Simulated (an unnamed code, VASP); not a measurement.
# TaTi35 (Titanium) in two plane-wave programs

Aim: how closely do two programs agree when they are given the same cell, functional and k mesh? The structure shown is the end of the VASP relaxation below.

Method: plane waves, with VASP 6.6.1 beside it; single point at r2SCAN, in the unnamed code.

In doubt: too few empty bands were carried, so the values of those runs are not to be relied on.

## 1. The structure

The cell holds 36 atoms: 1 Ta and 35 Ti. Its edges and angles: a = 8.716 Å, b = 8.716 Å, c = 9.325 Å, α = 90.0°, β = 90.0°, γ = 120.0°. It derives from Ti (Titanium). Nearest the centre at fractional (0.222, 0.111, 0.375): Ta1 at 0.00 Å, Ti23 at 2.88 Å, Ti24 at 2.88 Å, Ti19 at 2.88 Å, Ti20 at 2.88 Å, Ti25 at 2.88 Å, Ti26 at 2.88 Å, Ti17 at 2.91 Å.

## 2. VASP: relaxation, r2SCAN

This run makes the geometry at which the two programs are then compared.

Lines of VASP's logs that name or quote its potential files are left out.

File INCAR:

```
SYSTEM = TaTi35
PREC = Normal
ENCUT = 300
EDIFF = 1E-05
NELM = 120
ISMEAR = 1
SIGMA = 0.2
LREAL = Auto
ALGO = Normal
METAGGA = R2SCAN
LASPH = .TRUE.
LORBIT = 11
LWAVE = .FALSE.
LCHARG = .TRUE.
KPAR = 4
IBRION = 2
NSW = 50
ISIF = 2
EDIFFG = -0.03
POTIM = 0.4
MAXMIX = 40
ISYM = 2
```

File POSCAR:

```
TaTi35
1.0
    8.7155529951      0.0000000000      0.0000000000
   -4.3577764977      7.5478903020      0.0000000000
    0.0000000000      0.0000000000      9.3254048860
Ta Ti
1 35
Direct
    0.2222222200      0.1111111100      0.3750000000
    0.2222222200      0.1111111100      0.8750000000
    0.2222222200      0.4444444400      0.3750000000
    0.2222222200      0.4444444400      0.8750000000
    0.2222222200      0.7777777800      0.3750000000
    0.2222222200      0.7777777800      0.8750000000
    0.5555555600      0.1111111100      0.3750000000
    0.5555555600      0.1111111100      0.8750000000
    0.5555555600      0.4444444400      0.3750000000
    0.5555555600      0.4444444400      0.8750000000
    0.5555555600      0.7777777800      0.3750000000
    0.5555555600      0.7777777800      0.8750000000
    0.8888888900      0.1111111100      0.3750000000
    0.8888888900      0.1111111100      0.8750000000
    0.8888888900      0.4444444400      0.3750000000
    0.8888888900      0.4444444400      0.8750000000
    0.8888888900      0.7777777800      0.3750000000
    0.8888888900      0.7777777800      0.8750000000
    0.1111111100      0.2222222200      0.1250000000
    0.1111111100      0.2222222200      0.6250000000
    0.1111111100      0.5555555600      0.1250000000
    0.1111111100      0.5555555600      0.6250000000
    0.1111111100      0.8888888900      0.1250000000
    0.1111111100      0.8888888900      0.6250000000
    0.4444444400      0.2222222200      0.1250000000
    0.4444444400      0.2222222200      0.6250000000
    0.4444444400      0.5555555600      0.1250000000
    0.4444444400      0.5555555600      0.6250000000
    0.4444444400      0.8888888900      0.1250000000
    0.4444444400      0.8888888900      0.6250000000
    0.7777777800      0.2222222200      0.1250000000
    0.7777777800      0.2222222200      0.6250000000
    0.7777777800      0.5555555600      0.1250000000
    0.7777777800      0.5555555600      0.6250000000
    0.7777777800      0.8888888900      0.1250000000
    0.7777777800      0.8888888900      0.6250000000
```

File KPOINTS:

```
Automatic mesh
0
Gamma
5 5 4
0 0 0
```

The projector-augmented-wave data sets are Ta and Ti (PBE family, release 64).

Started as:

```sh
$ mpirun -np 4 vasp_std
```

Numbers of over 12 decimals in the logs are rounded to 6 here.

Log:

```text
[banner, memory and clock lines left out]
running    4 mpi-ranks, on    1 nodes
[...]
|                                                                             |
|               ----> ADVICE to this user running VASP <----                  |
|                                                                             |
|     You enforced a specific xc type in the INCAR file but a different       |
|     [... a line on the potential file left out ...]
|     I HOPE YOU KNOW WHAT YOU ARE DOING!                                     |
|                                                                             |

 LDA part: xc-table for (None), standard interpolation
 POSCAR, INCAR and KPOINTS ok, starting setup
[...]
entering main loop
       N       E                     dE             d eps       ncg     rms          rms(c)
DAV:   1     0.262485092127E+03    0.26249E+03   -0.34367E+04  2730   0.950E+02
DAV:   2    -0.409548245090E+03   -0.67203E+03   -0.65116E+03  2730   0.246E+02
[...]
DAV:   2    -0.498550898740E+03   -0.32363E-03   -0.56018E-03  4212   0.262E-01    0.137E-01
DAV:   3    -0.498550614774E+03    0.28397E-03   -0.32475E-03  4009   0.171E-01    0.557E-02
DAV:   4    -0.498550615871E+03   -0.10972E-05   -0.70201E-04  4044   0.851E-02    0.376E-02
DAV:   5    -0.498550601599E+03    0.14272E-04   -0.20831E-04  4073   0.442E-02    0.216E-02
DAV:   6    -0.498550597486E+03    0.41124E-05   -0.56235E-05  3348   0.248E-02
   2 F= -.49855060E+03 E0= -.49858123E+03  d E =-.254263E-02
 trial-energy change:   -0.002543  1 .order   -0.002552   -0.003019   -0.002085
 step:   3.2299(harm=  3.2299)  dis= 0.01097  next Energy=  -498.552931 (dE=-0.488E-02)
[...]
N       E                     dE             d eps       ncg     rms          rms(c)
DAV:   1    -0.498552749352E+03   -0.21478E-02   -0.43761E-01  2736   0.177E+00    0.276E-01
DAV:   2    -0.498552899945E+03   -0.15059E-03   -0.12479E-02  4092   0.418E-01    0.257E-02
DAV:   3    -0.498553020258E+03   -0.12031E-03   -0.10062E-03  4086   0.869E-02    0.166E-02
DAV:   4    -0.498553015084E+03    0.51746E-05   -0.49284E-05  3164   0.194E-02
   3 F= -.49855302E+03 E0= -.49858363E+03  d E =-.496023E-02
[...]
reached required accuracy - stopping structural energy minimisation
```

OUTCAR, selected parts (step 2):

```text
  Total        2.4383626      2.4383626     -4.5030435     -0.0000000      0.0000000     -0.0000000
  in kB        6.3682579      6.3682579    -11.7605734     -0.0000000      0.0000000     -0.0000000
  external PRESSURE =       0.3253141 kB  Pullay stress =       0.0000000 kB

 POSITION                                       TOTAL-FORCE (eV/Angst)
 -----------------------------------------------------------------------------------
      1.45259      0.83865      3.49703        -0.000000      0.000000      0.000000
      1.45259      0.83865      8.15973        -0.000000      0.000000      0.000000
     -0.00656      3.35630      3.49703         0.006985     -0.027269      0.000000
     -0.00062      3.35893      8.15973         0.011572      0.019628      0.000000
     -1.45442      5.86406      3.49703        -0.020123      0.019684      0.000000
     -1.44917      5.86789      8.15973         0.022785      0.000208      0.000000
      4.36251      0.84350      3.49703        -0.027109      0.007585      0.000000
      4.36182      0.83704      8.15973         0.011213     -0.019836      0.000000
      2.91175      3.35630      3.49703        -0.006985     -0.027269      0.000000
      2.90581      3.35893      8.15973        -0.011572      0.019628      0.000000
      1.45259      5.87058      3.49703        -0.000000      0.000000      0.000000
      1.45259      5.87058      8.15973        -0.000000      0.000000      0.000000
      7.25822      0.84350      3.49703         0.027109      0.007585      0.000000
      7.25892      0.83704      8.15973        -0.011213     -0.019836      0.000000
[...]
-----------------------------------------------------------------------------------
    total drift:                               -0.001753     -0.000878     -0.000000

  FREE ENERGIE OF THE ION-ELECTRON SYSTEM (eV)
  ---------------------------------------------------
  free  energy   TOTEN  =      -498.5530150838 eV

  energy  without entropy=     -498.6448609945  energy(sigma->0) =     -498.58363039

 reached required accuracy - stopping structural energy minimisation

[... 2 further parts left out ...]
[key lines of the parts left out:]
E-fermi :   3.3208
```

This run has no spin polarisation. Its electron count is odd, so without a moment it is a metal by construction. The PAW data sets were made with PBE, which is usual practice but a small mismatch for other functionals. The data sets Ta and Ti keep the semicore shell frozen, which is cheaper and a little less accurate. The run keeps the 12 symmetry operations of its start, so it cannot find a distortion of lower symmetry.

## 3. The unnamed code: single point, r2SCAN

The unnamed code runs on its default PAW (the set named soft_2) files.

The same cell, functional, mesh and smearing now go to the unnamed code, which takes its cutoff from its data sets.

File input.yaml:

```yaml
crystal:
  lattice:
    - [8.715553, 0.0, 0.0]
    - [-4.3577765, 7.5478903, 0.0]
    - [0.0, 0.0, 9.32540489]
  atoms:
    - { symbol: Ta, position: [0.22222222, 0.11111111, 0.375] }
    - { symbol: Ti, position: [0.22222222, 0.11111111, 0.875] }
    - { symbol: Ti, position: [0.22158064, 0.44466726, 0.375] }
    - { symbol: Ti, position: [0.22243641, 0.44501564, 0.875] }
    - { symbol: Ti, position: [0.22158064, 0.77691338, 0.375] }
    - { symbol: Ti, position: [0.22243641, 0.77742077, 0.875] }
    - { symbol: Ti, position: [0.55641996, 0.11175269, 0.375] }
    - { symbol: Ti, position: [0.55591257, 0.11089692, 0.875] }
    - { symbol: Ti, position: [0.55641996, 0.44466726, 0.375] }
    - { symbol: Ti, position: [0.55591257, 0.44501564, 0.875] }
    - { symbol: Ti, position: [0.55555556, 0.77777778, 0.375] }
    - { symbol: Ti, position: [0.55555556, 0.77777778, 0.875] }
    - { symbol: Ti, position: [0.88866607, 0.11175269, 0.375] }
    - { symbol: Ti, position: [0.88831769, 0.11089692, 0.875] }
    - { symbol: Ti, position: [0.88888889, 0.44444444, 0.375] }
    - { symbol: Ti, position: [0.88888889, 0.44444444, 0.875] }
    - { symbol: Ti, position: [0.88866607, 0.77691338, 0.375] }
    - { symbol: Ti, position: [0.88831769, 0.77742077, 0.875] }
    - { symbol: Ti, position: [0.11102515, 0.22230818, 0.12382407] }
    - { symbol: Ti, position: [0.11102515, 0.22230818, 0.62617593] }
    - { symbol: Ti, position: [0.11108433, 0.55554217, 0.12505029] }
    - { symbol: Ti, position: [0.11108433, 0.55554217, 0.62494971] }
    - { symbol: Ti, position: [0.11102515, 0.88871697, 0.12382407] }
    - { symbol: Ti, position: [0.11102515, 0.88871697, 0.62617593] }
    - { symbol: Ti, position: [0.44461636, 0.22230818, 0.12382407] }
    - { symbol: Ti, position: [0.44461636, 0.22230818, 0.62617593] }
    - { symbol: Ti, position: [0.44469894, 0.55606456, 0.12509475] }
    - { symbol: Ti, position: [0.44469894, 0.55606456, 0.62490525] }
    - { symbol: Ti, position: [0.44469894, 0.88863439, 0.12509475] }
    - { symbol: Ti, position: [0.44469894, 0.88863439, 0.62490525] }
    - { symbol: Ti, position: [0.77779117, 0.222249, 0.12505029] }
    - { symbol: Ti, position: [0.77779117, 0.222249, 0.62494971] }
    - { symbol: Ti, position: [0.77779117, 0.55554217, 0.12505029] }
    - { symbol: Ti, position: [0.77779117, 0.55554217, 0.62494971] }
    - { symbol: Ti, position: [0.77726878, 0.88863439, 0.12509475] }
    - { symbol: Ti, position: [0.77726878, 0.88863439, 0.62490525] }
hamiltonian:
  xc: r2scan
  pseudopotentials: { kind: paw }
kpoints:
  mp_grid: { grid: [5, 5, 4] }
scf:
  occupations: { method: methfessel_paxton, width: 0.2 }
  n_extra_bands: 13
output:
  forces: true
  eigenvalues: true
  write_density: true
  write_potential: true
  elf: true
  volumetric_format: npy
```

Started as:

```sh
$ dft run input.yaml --threads 8 --pin off --max-ram 18432MiB --backend cpu --events-out ev --progress --plain --runs-dir out
```

Log:

```text
scf.n_extra_bands = 13 over 217 filled bands (N_el = 433.0): the run solves 230 bands
Engine: dft, aarch64-unknown-linux-gnu
Pseudopotentials: kind: paw
Pseudopotential: Ta, paw, valence charge 13, recommended cutoff 500 eV (meta_gga), Ta.paw
Pseudopotential: Ti, paw, valence charge 12, recommended cutoff 500 eV (meta_gga), Ti.paw
Functional definition: r2SCAN
  parameter k0 = 0.174
  parameter k1 = 0.065
  parameter a1 = 4.9479
  exchange = r2scan_x(k0 = k0, k1 = k1, a1 = a1)
  correlation = r2scan_c
Crystal: 36 atoms, lattice volume = 613.463 Å³
Basis set: ecut = 500 eV, 15551 PW (Γ), exchange–correlation on 256×256×288 points (64 copies of the dense FFT grid, shifted against one another)
Bands: 230, of which v1, the nominal top of the filled ones, is band 217 counted from 1 (216 counted from 0)
Symmetry: 12 space group operations
Space group: P-6m2 (ITA 187), of the structure as read, at distance tolerance 8.5e-5 Å
k-points: 15 of 100 (time reversal used)
Non-local potential: Ta, projectors of the file, l = 0: 3, l = 1: 2, l = 2: 2, l = 3: 1
Non-local potential: Ti, projectors of the file, l = 0: 3, l = 1: 2, l = 2: 3, l = 3: 1
PAW form: soft (Blöchl's): semilocal exchange-correlation on the pseudo side does not see the compensation charge
PAW frozen core: Ta, regenerated for the run's functional (the file was generated under x = pbe(κ = 0.804, μ = 0.219515), c = pbe(β = 0.066725))
PAW frozen core: Ti, regenerated for the run's functional (the file was generated under x = pbe(κ = 0.804, μ = 0.219515), c = pbe(β = 0.066725))
PAW one-centre angular grid: Ta, 590 points (default); XC on 160 Gauss nodes
PAW one-centre angular grid: Ti, 590 points (default); XC on 160 Gauss nodes
Initial density: superposition of atomic densities (neutral atoms: chi_scale 0, normalization atom), corrected by the library's trained network
Initial wavefunctions: pseudopotential atomic-orbital guess
Functional: x = r2scan, c = r2scan; τ floored in thin density (d = 2e-4 eV/Å³)
SCF iter   1: F=—  HF=-97595.930178 eV  |F-HF|=—  |Δ(HF+E_count)|=         —  Δρ=1.69e-2  dr2=1.81e0  dr2_τ=3.22e-1  ethr=1.77e-3  ⟨swp⟩=6.4  Hψ=13082  notcnv=0
preconditioner: auto → Kerker (q_TF=auto, 2.574 Å⁻¹)  [metal: Δε(μ)=0.009 eV  Ē_g=2.251 eV  σ=0.200 eV  W_gap=0.04  n_scr=162 (ndim 8)  ℏωp=18.1 eV  f_vac=0.000  D(μ)=30.92/eV (n_scr^D=290)]
SCF iter   2: F=—  HF=-97596.790653 eV  |F-HF|=—  |Δ(HF+E_count)|=   8.60e-1  S|Δr|=    0.00e0  Δρ=6.19e-3  dr2=2.46e-1  dr2_τ=3.06e-2  ethr=4.18e-4  ⟨swp⟩=2.2  Hψ=7314  notcnv=0
SCF iter   3: F=—  HF=-97596.796609 eV  |F-HF|=—  |Δ(HF+E_count)|=   5.96e-3  S|Δr|=    0.00e0  Δρ=3.93e-3  dr2=1.37e-1  dr2_τ=7.95e-3  ethr=5.67e-5  ⟨swp⟩=2.0  Hψ=4519  notcnv=0
SCF iter   4: F=—  HF=-97596.807627 eV  |F-HF|=—  |Δ(HF+E_count)|=   1.10e-2  S|Δr|=    0.00e0  Δρ=2.84e-3  dr2=7.39e-2  dr2_τ=4.53e-3  ethr=3.17e-5  ⟨swp⟩=2.0  Hψ=4559  notcnv=0
SCF iter   5: F=—  HF=-97596.809784 eV  |F-HF|=—  |Δ(HF+E_count)|=   2.16e-3  S|Δr|=    0.00e0  Δρ=1.23e-3  dr2=1.39e-2  dr2_τ=5.05e-4  ethr=1.71e-5  ⟨swp⟩=2.0  Hψ=4130  notcnv=0
SCF iter   6: F=—  HF=-97596.810777 eV  |F-HF|=—  |Δ(HF+E_count)|=   9.94e-4  S|Δr|=    0.00e0  Δρ=7.35e-4  dr2=7.33e-3  dr2_τ=2.39e-4  ethr=3.20e-6  ⟨swp⟩=3.3  Hψ=6071  notcnv=0
SCF iter   7: F=—  HF=-97596.810550 eV  |F-HF|=—  |Δ(HF+E_count)|=   2.28e-4  S|Δr|=    0.00e0  Δρ=1.42e-4  dr2=1.27e-4  dr2_τ=3.26e-6  ethr=1.69e-6  ⟨swp⟩=2.3  Hψ=4352  notcnv=0
SCF iter   8: F=—  HF=-97596.810564 eV  |F-HF|=—  |Δ(HF+E_count)|=   1.45e-5  S|Δr|=    0.00e0  Δρ=1.22e-4  dr2=1.90e-4  dr2_τ=7.03e-6  ethr=2.93e-8  ⟨swp⟩=5.3  Hψ=5516  notcnv=0
SCF iter   9: F=—  HF=-97596.810564 eV  |F-HF|=—  |Δ(HF+E_count)|=   3.24e-8  S|Δr|=    0.00e0  Δρ=2.65e-5  dr2=4.85e-6  dr2_τ=3.12e-7  ethr=2.93e-8  ⟨swp⟩=2.1  Hψ=4607  notcnv=0
SCF iter  10: F=—  HF=-97596.811287 eV  |F-HF|=—  |Δ(HF+E_count)|=   7.23e-4  S|Δr|=    0.00e0  Δρ=1.63e-5  dr2=3.19e-6  dr2_τ=1.20e-7  ethr=1.12e-9  ⟨swp⟩=4.6  Hψ=5530  notcnv=0
SCF iter  11: F=—  HF=-97596.811287 eV  |F-HF|=—  |Δ(HF+E_count)|=   2.68e-9  S|Δr|=    0.00e0  Δρ=1.29e-5  dr2=1.96e-6  dr2_τ=9.56e-8  ethr=7.36e-10  ⟨swp⟩=2.2  Hψ=4695  notcnv=0
SCF iter  12: F=—  HF=-97596.811287 eV  |F-HF|=—  |Δ(HF+E_count)|=   5.08e-8  S|Δr|=    0.00e0  Δρ=5.70e-6  dr2=3.58e-7  dr2_τ=3.40e-9  ethr=4.54e-10  ⟨swp⟩=2.0  Hψ=3835  notcnv=0
SCF iter  13: F=—  HF=-97596.811287 eV  |F-HF|=—  |Δ(HF+E_count)|=   4.82e-9  S|Δr|=    0.00e0  Δρ=3.34e-6  dr2=1.67e-7  dr2_τ=4.07e-9  ethr=2.31e-11  ⟨swp⟩=14.8  Hψ=26883  notcnv=0
SCF iter  14: F=-97596.811287 eV  HF=-97596.811287 eV  |F-HF|=4.26e-9  |Δ(HF+E_count)|=   5.84e-9  S|Δr|=    0.00e0  Δρ=6.96e-7  dr2=6.05e-9  dr2_τ=1.61e-10  ethr=2.31e-11  ⟨swp⟩=10.1  Hψ=22741  notcnv=0
WARN: the bands leave out some 1.635e-2 electrons a cell, over the threshold 1e-3 (by scf.eigensolver.empty_state_threshold): the first level above them, at 14.2908 eV, would hold -2.552e-2 of 2 at k-index 8, k = (0.0000, 0.4000, -0.5000) — raise scf.n_extra_bands (try 260 bands in all)
SCF 1 converged in 14 iterations: F = -97596.811287 eV  dr2 = 6.05e-9
  greatest PAW one-centre occupation: 1.000 electrons in one spin orbital (limit 2), on the Ti atom at site 12 (counted from 0), in its partial waves of l = 1
SCF converged after 14 iterations
Stability not checked: this state was not tested for a lower state beside it, because cold or Methfessel-Paxton smearing, or corrected tetrahedra, fill the levels in a way that the test cannot read (fill_not_monotonic; see scf.lower_state_search)
Free energy (F): -97596.811287 eV
Harris-Foulkes:  -97596.811287 eV  (|F-HF|=4.26e-9)
Internal energy: -97596.895715 eV  (E = F + TS)
E sigma→0 (E₀):  -97596.832394 eV
Entropy (-TS):   0.084428 eV (2.345 meV/atom)
Fermi energy:    13.921838 eV
--- Per-component energies (eV) ---
  E_band       = -5945.830204
  E_kinetic    = 9918.304897
  E_local      = -28476.823569  (includes V_loc(G=0)·N_el)
  E_nonlocal   = 269.124935
  E_hartree    = 11656.349846
  E_xc         = -3459.608580
  E_vxc        = -4874.933288  (∫ρ·V_xc dr)
  E_paw        = -45408.879485  (= ΣΔE_a)
  E_vpaw       = -6425.163368  (= ΣTr[D̂ρ^β])
  E_aug_tail   = 0.003257  (compensation charges beyond the density's cutoff)
  E_vtau       = 330.960772  (kinetic-family band-sum trace: ∫τ·v_τ [+ j·A + Jᵃ·Aᵃ] dr)
  E_ewald      = -42085.739735
  E_core_change = -9.627280  (= ΣΔE_core)
  E_smearing   = 0.084428  (= −TS)
  E_closure    = 0.000000  (closes the sum)
  Σ components = -97596.811287   (vs F -97596.811287, Δ=0.00e0)
--- Forces (eV/Å), atoms counted from 1 ---
  atom   1  Ta     0.00000000    -0.00000000    -0.00000000
  atom   2  Ti     0.00000000    -0.00000000    -0.00000000
  atom   3  Ti     0.00753182    -0.02162749    -0.00000000
  atom   4  Ti     0.01274216     0.01788123    -0.00000000
  atom   5  Ti    -0.01496405     0.01733649    -0.00000000
  atom   6  Ti     0.02185668     0.00209442    -0.00000000
  atom   7  Ti    -0.02249587     0.00429100    -0.00000000
  atom   8  Ti     0.00911452    -0.01997565    -0.00000000
  atom   9  Ti    -0.00753182    -0.02162749    -0.00000000
  atom  10  Ti    -0.01274216     0.01788123    -0.00000000
  atom  11  Ti     0.00000000    -0.00000000    -0.00000000
  atom  12  Ti    -0.00000000    -0.00000000    -0.00000000
  atom  13  Ti     0.02249587     0.00429100    -0.00000000
  atom  14  Ti    -0.00911452    -0.01997565    -0.00000000
  atom  15  Ti    -0.00000000    -0.00000000    -0.00000000
  atom  16  Ti     0.00000000    -0.00000000    -0.00000000
  atom  17  Ti     0.01496405     0.01733649    -0.00000000
  atom  18  Ti    -0.02185668     0.00209442    -0.00000000
  atom  19  Ti     0.00336729    -0.00194411    -0.00530993
  atom  20  Ti     0.00336729    -0.00194411     0.00530993
  atom  21  Ti    -0.00900992    -0.00520188    -0.01219111
  atom  22  Ti    -0.00900992    -0.00520188     0.01219111
  atom  23  Ti    -0.00000000     0.00388821    -0.00530993
  atom  24  Ti     0.00000000     0.00388821     0.00530993
[...]
atom  29  Ti    -0.00716054     0.00413414     0.00828597
  atom  30  Ti    -0.00716054     0.00413414    -0.00828597
  atom  31  Ti    -0.00000000     0.01040376    -0.01219111
  atom  32  Ti    -0.00000000     0.01040376     0.01219111
  atom  33  Ti     0.00900992    -0.00520188    -0.01219111
  atom  34  Ti     0.00900992    -0.00520188     0.01219111
  atom  35  Ti     0.00716054     0.00413414     0.00828597
  atom  36  Ti     0.00716054     0.00413414    -0.00828597
  max |Σ_I F_I| component: 1.73e-17 eV/Å
--- Band table (eV; the first three rows and the last of 15) ---
  k-point 0: bands = [... 213 lower, 13.5516, 13.5646, 13.5647, 13.8708, 13.8979, 14.1496, 14.1496, 14.1801, ... 9 higher]
  k-point 1: bands = [... 213 lower, 13.6596, 13.6763, 13.6810, 13.7302, 14.0723, 14.0723, 14.1003, 14.1061, ... 9 higher]
  k-point 2: bands = [... 213 lower, 13.8463, 13.8589, 13.8589, 13.8971, 13.8971, 13.8988, 13.9067, 13.9107, ... 9 higher]
  k-point 14: bands = [... 213 lower, 13.9506, 13.9542, 13.9730, 14.0987, 14.1363, 14.1483, 14.1521, 14.1881, ... 9 higher]
```

Elapsed: 4.4 min, on 8 threads of Arm Neoverse N1, shared host; peak memory 8.3 GiB; 35 min of CPU time.

Reading the cycles: dr2 is the Hartree energy of the density residual (eV), the measure of convergence; HF is the Harris–Foulkes estimate of the energy, which meets the free energy F at convergence.

## 4. Differences

Known differences besides the potentials themselves: VASP keeps PBE cores, the unnamed code makes them for the functional; the data sets hold 433 valence electrons in the unnamed code (default PAW (the set named soft_2) files) and 145 in VASP; the cutoff is 500 eV in the unnamed code and 300 eV in VASP (PREC = Normal, projectors in real space); the unnamed code's log warns that its bands leave out some electrons. Total energies have different zeros and are not compared.

At this near-relaxed geometry the largest component of a force difference is 6 meV/Å.

## 5. What came out

| Property | Result |
| --- | --- |
| r.m.s. force difference (single point, r2SCAN) | 1.8 meV/Å |

The r.m.s. force difference is 1.8 meV/Å (single point, r2SCAN), within the 12 meV/Å picked in this series as the mark of a large difference. How closely two codes agree says nothing of how well the functional describes the real material.

[Lines on the potential files, build, host, timing and source positions are cut from VASP's logs without a mark.]

[Logs are printed without paths, hosts, clocks, repeated set-up lines and the standing remarks that a program may print on its own settings, such as how far it seeks lower states.]

[Hosts, paths, dates, database ids (printed as entryN), source tags and the programs' standing remarks are cut or masked in the printed files.]

[The remark on too few empty bands rests on warnings of the unnamed-code runs; the VASP runs of these pairs gave none.]
